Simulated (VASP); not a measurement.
Write the native input for VASP 6.6.1 that does the following.

| Property | Result |
| --- | --- |
| Task | single point |
| Functional | PBE |
| Potentials or basis | VASP PAW PBE potentials, release 64 (Si) |
| Cutoff | 520 eV |
| k mesh | 10 × 10 × 8 |
| Occupations | gaussian, width 0.1 eV |
| Spin | no spin polarisation |
| Dipole correction | no |
| Further INCAR settings | ALGO = Normal; EDIFF = 1e-07; NBANDS = 16 |

The structure of Si lies in POSCAR:

```
Si
1.0
    2.7345086959      2.7345086959      0.0000000000
   -2.7345086959      2.7345086959      0.0000000000
    0.0000000000      0.0000000000      5.4690173917
Si
4
Direct
    0.5000000000      0.5000000000      0.5000000000
    0.0000000000      0.0000000000      0.0000000000
    0.5000000000      0.0000000000      0.2500000000
    0.0000000000      0.5000000000      0.7500000000
```

These files were run (other wordings do the same):

INCAR

```
SYSTEM = Si
PREC     = Accurate       ! precision mode
ENCUT    = 520            ! plane-wave cutoff, eV
EDIFF    = 1E-7           ! SCF threshold, eV
ISMEAR   = 0              ! smearing method
SIGMA    = 0.1            ! smearing width, eV
LREAL    = .FALSE.        ! projectors in reciprocal space
LASPH    = .TRUE.         ! aspherical terms in the spheres
NELM     = 100            ! most SCF steps
ALGO     = Normal         ! electronic algorithm
ISIF     = 2              ! what is computed and relaxed
LWAVE    = .FALSE.        ! write WAVECAR
LCHARG   = .FALSE.        ! write CHGCAR
GGA      = PE             ! functional
NBANDS   = 16             ! bands
```

KPOINTS

```
Automatic mesh
0
G
  10 10 8
  0 0 0
```

Potentials or basis: VASP PAW PBE potentials, release 64 (Si).

The run is started by

```sh
$ cat potpaw_PBE.64/Si/POTCAR > POTCAR
$ mpirun -np 1 vasp_std > vasp.out
```

It gave:

```yaml
Pressure: 0.0 GPa
Band_gap_on_the_k_mesh: 0.62 eV
```

It took 79 s on 1 thread of Intel(R) Xeon(R) Platinum 8375C CPU @ 2.90GHz (Ice Lake) (shared host), peak memory 0.24 GiB.
